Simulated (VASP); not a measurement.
Input of a VASP 6.6.1 run:

ScGe.cif

```cif
data_ScGe
_cell_length_a 4.00969084
_cell_length_b 10.10167302
_cell_length_c 3.77495441
_cell_angle_alpha 90.00000000
_cell_angle_beta 90.00000000
_cell_angle_gamma 90.00000000
_space_group_name_H-M_alt 'Cmcm'
_space_group_name_Hall '-C 2c 2'
_space_group_IT_number 63
loop_
_space_group_symop_operation_xyz
'x,y,z'
'-x,-y,-z'
'-x,-y,z+1/2'
'x,y,-z+1/2'
'x,-y,-z'
'-x,y,z'
'-x,y,-z+1/2'
'x,-y,z+1/2'
'x+1/2,y+1/2,z'
'-x+1/2,-y+1/2,-z'
'-x+1/2,-y+1/2,z+1/2'
'x+1/2,y+1/2,-z+1/2'
'x+1/2,-y+1/2,-z'
'-x+1/2,y+1/2,z'
'-x+1/2,y+1/2,-z+1/2'
'x+1/2,-y+1/2,z+1/2'
loop_
_atom_site_label
_atom_site_type_symbol
_atom_site_symmetry_multiplicity
_atom_site_Wyckoff_symbol
_atom_site_fract_x
_atom_site_fract_y
_atom_site_fract_z
_atom_site_occupancy
Ge1 Ge 4 c 0.5000000000 0.0895071700 0.2500000000 1
Sc1 Sc 4 c 0.5000000000 0.3630092700 0.2500000000 1
```

The input POSCAR:

```
Ge Sc
 1.0000000000000000
     4.0096908400000002    0.0000000000000000    0.0000000000000000
     0.0000000000000000   10.1016730199999998    0.0000000000000000
     0.0000000000000000    0.0000000000000000    3.7749544099999999
 Ge  Sc 
   4   4
Cartesian
  2.0048454200000001  0.9041721642855534  0.9437386025000000
  2.0048454200000001  9.1975008557144466  2.8312158075000000
  0.0000000000000000  5.9550086742855530  0.9437386025000000
  0.0000000000000000  4.1466643457144468  2.8312158075000000
  2.0048454200000001  3.6670009487688953  0.9437386025000000
  2.0048454200000001  6.4346720712311036  2.8312158075000000
  0.0000000000000000  8.7178374587688960  0.9437386025000000
  0.0000000000000000  1.3838355612311046  2.8312158075000000
```

INCAR.step1

```
SYSTEM = ScGe
PREC = Accurate
ENCUT = 520
EDIFF = 1E-5
ISMEAR = -5
SIGMA = 0.05
LREAL = .False.
LASPH = .True.
NELM = 60
ALGO = Normal
ISIF = 2
LWAVE = .True.
LCHARG = .False.
NBANDS = 60
GGA = PE
```

Contents of INCAR.step2:

```
SYSTEM = ScGe
PREC = Accurate
ENCUT = 520
EDIFF = 1E-6
ISMEAR = -5
SIGMA = 0.05
LREAL = .False.
LASPH = .True.
NELM = 60
ALGO = Normal
ISIF = 2
LWAVE = .False.
LCHARG = .False.
METAGGA = MBJ
NBANDS = 60
ISTART = 1
```

Contents of KPOINTS:

```
regular mesh
0
Gamma
  7 3 7
  0 0 0
```

Potentials or basis: VASP PAW PBE potentials, release 54 (Ge_d, Sc_sv).

Run with:

```bash
$ ase convert -i cif -o vasp ScGe.cif POSCAR
$ cat potpaw_PBE.54/Ge_d/POTCAR potpaw_PBE.54/Sc_sv/POTCAR > POTCAR
$ cp INCAR.step1 INCAR
$ mpirun -np 1 vasp_std > vasp.out
$ cp INCAR.step2 INCAR
$ mpirun -np 1 vasp_std > vasp.out
```

(1) What does it give for the band gap on the k mesh?

Answers

(1) none (metal or under the smearing width).

Timing: the TB-mBJ single point behind this (8 atoms in its input) took 13 min on one MPI rank of Intel Xeon Platinum 8488C (Sapphire Rapids). The host was shared with other jobs.
